# α-Hafnium: cell and compressibility

The numbers to reproduce come from "Reinvestigation of high pressure polymorphism in Hafnium metal" (2014, arXiv:1405.0345), in which hafnium was squeezed in diamond anvil cells and followed by synchrotron x-ray diffraction.

| quantity, as the paper describes it | measured | unit | conditions | method | source |
| --- | --- | --- | --- | --- | --- |
| a of alpha phase at ambient conditions | 3.1975 | Å | room temperature | synchrotron XRD, Rietveld refinement; 99.7 % pure Hf | this paper |
| bulk modulus: B0 from third-order Birch-Murnaghan fit | 116.74 | GPa | room temperature | high-pressure XRD, equation of state fit; 99.7 % pure Hf, neon pressure medium | this paper |
| bulk modulus derivative: B0' from third-order Birch-Murnaghan fit | 3.0423 | – | room temperature | high-pressure XRD, equation of state fit; 99.7 % pure Hf, neon pressure medium | this paper |
| bulk modulus: B0, earlier experiment | 112.9 | GPa | ambient pressure | high-pressure XRD, equation of state fit; NaCl pressure medium | earlier work, as cited there |
| bulk modulus derivative: B0', earlier experiment | 3.29 | – | ambient pressure | high-pressure XRD, equation of state fit; NaCl pressure medium | earlier work, as cited there |

The lattice constant comes from refining a diffraction pattern. $B_0$ and $B_0'$ are less direct: they are the parameters of a curve through the hcp data, which extend to 50 GPa or somewhat beyond, on a pressure scale set by copper or gold powder. In such a fit a higher $B_0$ trades against a lower $B_0'$. The two measured pairs differ in this sense; the earlier one was obtained in NaCl, a less hydrostatic medium than neon, though above roughly 10 GPa neon is not fully hydrostatic either. The paper states no uncertainties for any of these values, so small differences from them should not be pressed.

## Plan and runs

Semilocal density functionals suit these ground-state properties. LDA should bind too strongly, PBE should largely undo that, and PBEsol should fall between them. r2SCAN adds the kinetic-energy density, at more work per step. D3(BJ) adds pairwise attraction to PBE, which is doubtful in a metal, where conduction electrons screen it. Relaxations with AM05 and RPBE were also planned but did not finish in time.

VASP 6.6.1 relaxed the two-atom cell, then computed seven volumes per level for a third-order Birch–Murnaghan fit. The nuclei are static and spin–orbit coupling is left out.

The first example is an expanded LDA cell. `ISIF = 4` holds its volume while shape and atoms relax; `ISMEAR`, `SIGMA` and the k-point mesh govern how the partly filled bands are summed.

Input file:

```
=== INCAR ===
SYSTEM = Hf
PREC = Accurate
ENCUT = 600
EDIFF = 1E-7
ISMEAR = 1
SIGMA = 0.1
LREAL = .FALSE.
LASPH = .TRUE.
NELM = 80
ALGO = Normal
ISIF = 4
LWAVE = .FALSE.
LCHARG = .FALSE.
IBRION = 2
NSW = 40
EDIFFG = -0.01
=== KPOINTS ===
Automatic mesh
0
G
  15 15 7
  0 0 0
=== POSCAR ===
Hf
1.0
    3.1601891473      0.0000000000      0.0000000000
   -1.5800945737      2.7368040823      0.0000000000
    0.0000000000      0.0000000000      5.0090250028
  Hf
     2
Direct
     0.3333333332999970    0.6666666667000030    0.2500000000000000
     0.6666666667000030    0.3333333332999970    0.7500000000000000
=== PAW datasets ===
Hf_pv (LDA set)
[the cell comes from an earlier relaxation]
```

Launched with:

```
mpirun -np 1 vasp_std > vasp.out
```

What it prints ([...] marks what is left out):

```
--- OSZICAR ---
   1 F= -.21367588E+02 E0= -.21367542E+02  d E =-.213676E+02
   2 F= -.21367639E+02 E0= -.21367603E+02  d E =-.514478E-04
--- OUTCAR ---
 The point group associated with its full space group is D_6h.
 Subroutine INISYM returns: Found 24 space group operations
 Found    108 irreducible k-points:
   k-points           NKPTS =    108   k-points in BZ     NKDIM =    108   number of bands    NBANDS=     14
[...]
  in kB      -44.0501759    -44.0501759    -44.7079301      0.0000000      0.0000000      0.0000000
  external PRESSURE =     -44.2694273 kB  Pullay stress =       0.0000000 kB
[...]
 VOLUME and BASIS-vectors are now :
  energy-cutoff  :      600.00
  volume of cell :       43.32
      direct lattice vectors                 reciprocal lattice vectors
     3.162017766  0.000000000  0.000000000     0.316253758  0.182589192 -0.000000000
    -1.581008883  2.738387712 -0.000000000    -0.000000000  0.365178384 -0.000000000
    -0.000000000  0.000000000  5.003233164    -0.000000000  0.000000000  0.199870757
[...]
 POSITION                                       TOTAL-FORCE (eV/Angst)
     -0.00000      1.82559      1.25081         0.000000     -0.000000      0.000000
      1.58101      0.91280      3.75242        -0.000000      0.000000      0.000000
[...]
  FREE ENERGIE OF THE ION-ELECTRON SYSTEM (eV)
  free  energy   TOTEN  =       -21.3676393561 eV
  energy  without entropy=      -21.3675297315  energy(sigma->0) =      -21.36760281
[...]
 reached required accuracy - stopping structural energy minimisation
[...]
```

Time: 2.1 min of wall time (1.8 min of CPU time) on 1 MPI rank of AMD EPYC 7R13 (Zen 3), shared host; peak memory 0.17 GiB.

The fit needs the final energy and `volume of cell`. At 43.32 Å$^3$ for two atoms, roughly 3 % below the measured 22.36 Å$^3$ per atom, the pressure is −44 kbar: LDA still pulls inward there.

PBE needs `GGA = PE` and its own dataset; this cell is compressed.

The input, as changes against the previous one (- removed, + added):

```diff
+INCAR: GGA = PE
-POSCAR: 3.16019 0.00000 0.00000
-POSCAR: -1.58009 2.73680 0.00000
-POSCAR: 0.00000 0.00000 5.00903
+POSCAR: 3.13538 0.00000 0.00000
+POSCAR: -1.56769 2.71532 0.00000
+POSCAR: 0.00000 0.00000 4.95380
-PAW: Hf_pv (LDA set)
+PAW: Hf_pv (PBE set)
```

Launched with:

```
mpirun -np 1 vasp_std > vasp.out
```

What it prints ([...] marks what is left out):

```
--- OSZICAR ---
   1 F= -.19789228E+02 E0= -.19789280E+02  d E =-.197892E+02
   2 F= -.19789308E+02 E0= -.19789350E+02  d E =-.803714E-04
--- OUTCAR ---
 The point group associated with its full space group is D_6h.
 Subroutine INISYM returns: Found 24 space group operations
 Found    108 irreducible k-points:
   k-points           NKPTS =    108   k-points in BZ     NKDIM =    108   number of bands    NBANDS=     14
[...]
  in kB       74.5102860     74.5102860     74.7814536     -0.0000000      0.0000000      0.0000000
  external PRESSURE =      74.6006752 kB  Pullay stress =       0.0000000 kB
[...]
 VOLUME and BASIS-vectors are now :
  energy-cutoff  :      600.00
  volume of cell :       42.17
      direct lattice vectors                 reciprocal lattice vectors
     3.132957149 -0.000000000  0.000000000     0.319187257  0.184282849  0.000000000
    -1.566478575  2.713220480 -0.000000000     0.000000000  0.368565698  0.000000000
     0.000000000  0.000000000  4.961473413    -0.000000000  0.000000000  0.201553030
[...]
 POSITION                                       TOTAL-FORCE (eV/Angst)
     -0.00000      1.80881      1.24037        -0.000000     -0.000000      0.000000
      1.56648      0.90441      3.72111         0.000000      0.000000      0.000000
[...]
  FREE ENERGIE OF THE ION-ELECTRON SYSTEM (eV)
  free  energy   TOTEN  =       -19.7893078830 eV
  energy  without entropy=      -19.7894354665  energy(sigma->0) =      -19.78935041
[...]
 reached required accuracy - stopping structural energy minimisation
[...]
```

The run used 1.7 min of wall time (1.7 min of CPU time) on 1 MPI rank of Intel Xeon Platinum 8259CL at 2.50GHz (Skylake/Cascade Lake), shared host; peak memory 0.23 GiB.

For r2SCAN, `METAGGA` replaces the `GGA` line and the PBE dataset stays.

The input, as changes against the previous one (- removed, + added):

```diff
-INCAR: GGA = PE
+INCAR: LMIXTAU = T
+INCAR: METAGGA = R2SCAN
-POSCAR: 3.13538 0.00000 0.00000
-POSCAR: -1.56769 2.71532 0.00000
-POSCAR: 0.00000 0.00000 4.95380
+POSCAR: 3.17253 0.00000 0.00000
+POSCAR: -1.58627 2.74749 0.00000
+POSCAR: 0.00000 0.00000 5.00061
```

Command:

```
mpirun -np 1 vasp_std > vasp.out
```

Output ([...] marks what is left out):

```
--- OSZICAR ---
   1 F= -.90294780E+02 E0= -.90294780E+02  d E =-.902948E+02
   2 F= -.90294791E+02 E0= -.90294803E+02  d E =-.110086E-04
--- OUTCAR ---
 The point group associated with its full space group is D_6h.
 Subroutine INISYM returns: Found 24 space group operations
 Found    108 irreducible k-points:
   k-points           NKPTS =    108   k-points in BZ     NKDIM =    108   number of bands    NBANDS=     14
[...]
  in kB       22.9367233     22.9367233     22.8400380     -0.0000000      0.0000000      0.0000000
  external PRESSURE =      22.9044949 kB  Pullay stress =       0.0000000 kB
[...]
 VOLUME and BASIS-vectors are now :
  energy-cutoff  :      600.00
  volume of cell :       43.59
      direct lattice vectors                 reciprocal lattice vectors
     3.173417096  0.000000000 -0.000000000     0.315117733  0.181933308  0.000000000
    -1.586708548  2.748259822  0.000000000     0.000000000  0.363866616  0.000000000
    -0.000000000  0.000000000  4.997817278     0.000000000 -0.000000000  0.200087347
[...]
 POSITION                                       TOTAL-FORCE (eV/Angst)
     -0.00000      1.83217      1.24945        -0.000000      0.000000      0.000000
      1.58671      0.91609      3.74836         0.000000     -0.000000      0.000000
[...]
  FREE ENERGIE OF THE ION-ELECTRON SYSTEM (eV)
  free  energy   TOTEN  =       -90.2947911253 eV
  energy  without entropy=      -90.2948253236  energy(sigma->0) =      -90.29480252
[...]
 reached required accuracy - stopping structural energy minimisation
[...]
```

The run used 5 min of wall time (5 min of CPU time) on 1 MPI rank of Intel Xeon 6975P-C (Granite Rapids), shared host; peak memory 0.24 GiB.

All three runs reached the required accuracy. The r2SCAN energy near −90 eV cannot be set against PBE's −20 eV; only differences within one functional enter a fit.

## Comparison

The results of all five levels stand beside both experiments here.

| quantity | level | computed | measured | computed − measured | CPU time in min (processor) |
| --- | --- | --- | --- | --- | --- |
| lattice constant a (Å) | LDA | 3.119 | 3.1975 | −0.078 (−2.5 %) | – |
|  | PBE+D3(BJ) | 3.167 |  | −0.030 (−1.0 %) | – |
|  | PBE | 3.201 |  | +0.003 (+0.1 %) | – |
|  | PBEsol | 3.156 |  | −0.042 (−1.3 %) | – |
|  | r2SCAN | 3.194 |  | −0.004 (−0.1 %) | – |
| bulk modulus; bulk modulus (earlier experiment) (GPa) | LDA (equation of state) | 120.1 | 116.74; 112.9 | +3.4 (+2.9 %); +7.2 (+6.4 %) | 12 (EPYC 7R13) |
|  | PBE+D3(BJ) (equation of state) | 113.6 |  | −3.1 (−2.7 %); +0.7 (+0.7 %) | 9.4 (Xeon 8488C) |
|  | PBE (equation of state) | 108.4 |  | −8.3 (−7.1 %); −4.5 (−4.0 %) | 12 (Xeon 8259CL) |
|  | PBEsol (equation of state) | 115.1 |  | −1.6 (−1.4 %); +2.2 (+2.0 %) | 6.1 (Xeon 8488C) |
|  | r2SCAN (equation of state) | 110.7 |  | −6.0 (−5.2 %); −2.2 (−1.9 %) | 33 (Xeon 6975P) |
| pressure derivative of bulk modulus; bulk modulus derivative (earlier experiment) | LDA | 3.5109 | 3.0423; 3.29 | +0.4686 (+15.4 %); +0.22 (+6.7 %) | 12 (EPYC 7R13) |
|  | PBE+D3(BJ) | 3.4755 |  | +0.4332 (+14.2 %); +0.19 (+5.6 %) | 9.4 (Xeon 8488C) |
|  | PBE | 3.5260 |  | +0.4837 (+15.9 %); +0.24 (+7.2 %) | 12 (Xeon 8259CL) |
|  | PBEsol | 3.2646 |  | +0.2223 (+7.3 %); −0.03 (−0.8 %) | 6.1 (Xeon 8488C) |
|  | r2SCAN | 3.4963 |  | +0.4540 (+14.9 %); +0.21 (+6.3 %) | 33 (Xeon 6975P) |

Each curve took between a few minutes and about half an hour of CPU time on one MPI rank, on differing processors.

**Cell.** PBE and r2SCAN reproduce $a$ to about 0.1 %. Zero-point and thermal motion should lengthen a static cell by roughly 0.1 to 0.2 % (a recalled estimate), and mesh and smearing, untested here, may shift it either way by some tenths of a per cent, so the two cannot be ranked. LDA, PBEsol and PBE+D3(BJ) remain too short even after the full thermal allowance. The paper also measured $c/a$ = 1.5802. The PBE cell, with $c$ = 5.0570 Å, reproduces that ratio; r2SCAN, with $c$ = 5.0344 Å at nearly the same $a$, falls below it, so on the shape of the cell PBE is the nearer.

The paper's own PBE volumes are 22.554 Å$^3$ per atom without spin–orbit coupling and 22.456 Å$^3$ with it. That suggests an effect of about 0.4 % in volume, too small to alter these verdicts, though the two sets also differ in muffin-tin radius (2.0 and 2.3 a.u.). The paper reports good agreement between its scalar-relativistic lattice parameters and experiment, and the PBE cell here supports that.

**Compressibility.** PBE gives a $B_0$ 7.1 % below the new value and 4.0 % below the earlier one. Warming usually softens a metal by a few per cent, so correcting for it would widen both gaps. The theoretical values that the paper quotes, 108 GPa and $B_0' = 3.42$, are close to the result here; they are cited from an earlier publication by two of its authors, at 22.45 Å$^3$ per atom, which matches its volume with spin–orbit coupling rather than without. Judged by $B_0$ alone, PBEsol and PBE+D3(BJ) look best, within 3 % of both experiments, but they reach this in cells that are 3.7 % and 2.7 % too small in volume, and a smaller cell is a stiffer one.

The paper links its low computed $B_0$ to the slightly large GGA volume. The present numbers do not bear this out as the main cause: the PBE volume is only 0.3 % too large, worth roughly 1 % in $B_0$, and r2SCAN is 5.2 % low with a volume 0.5 % too small.

The trade between the parameters probably explains more. Put back into the fit formula at three quarters of the zero-pressure volume, both measured pairs and the PBE pair give roughly 51 GPa. PBEsol and r2SCAN give about 52, PBE+D3(BJ) 53 and LDA 57. For the computed pairs this is a long extrapolation, since their fits cover only volumes within 6 % of the relaxed one. At the compressed PBE cell above the formula returns about 7.5 GPa, as printed, but that cell is itself a point of the fit and does not test the extrapolation. If the extrapolation holds, PBE follows the measured compression better than either parameter suggests, while LDA's $B_0$, only 2.9 % above the new value, hides the stiffest curve.

Every level puts $B_0'$ above the new 3.04. Against the earlier 3.29 PBEsol alone agrees in the table, but its 3.26 stands oddly apart from the other levels, at 3.48 to 3.53, and the hit does not survive a change of method: fitted to the printed pressures of the same cells instead of their energies, PBEsol moves up towards the others while r2SCAN drops close to the earlier value. These runs do not fix $B_0'$ well enough to rank the levels by it, and the extrapolated pressures of those two shift by a GPa or two as well. Computing volumes down to the measured limit and fitting them alike would show how much of the remaining gap comes from the pressure range.

## The setting that mattered most

Among the settings that were varied, it was the functional: going from LDA to PBE, with the matching dataset, lengthened $a$ by 0.082 Å, whereas PBE and r2SCAN differ by only 0.007 Å.

1 further measured value of the paper is in no table here: no computed quantity was matched to it for the same kind, units and conditions.
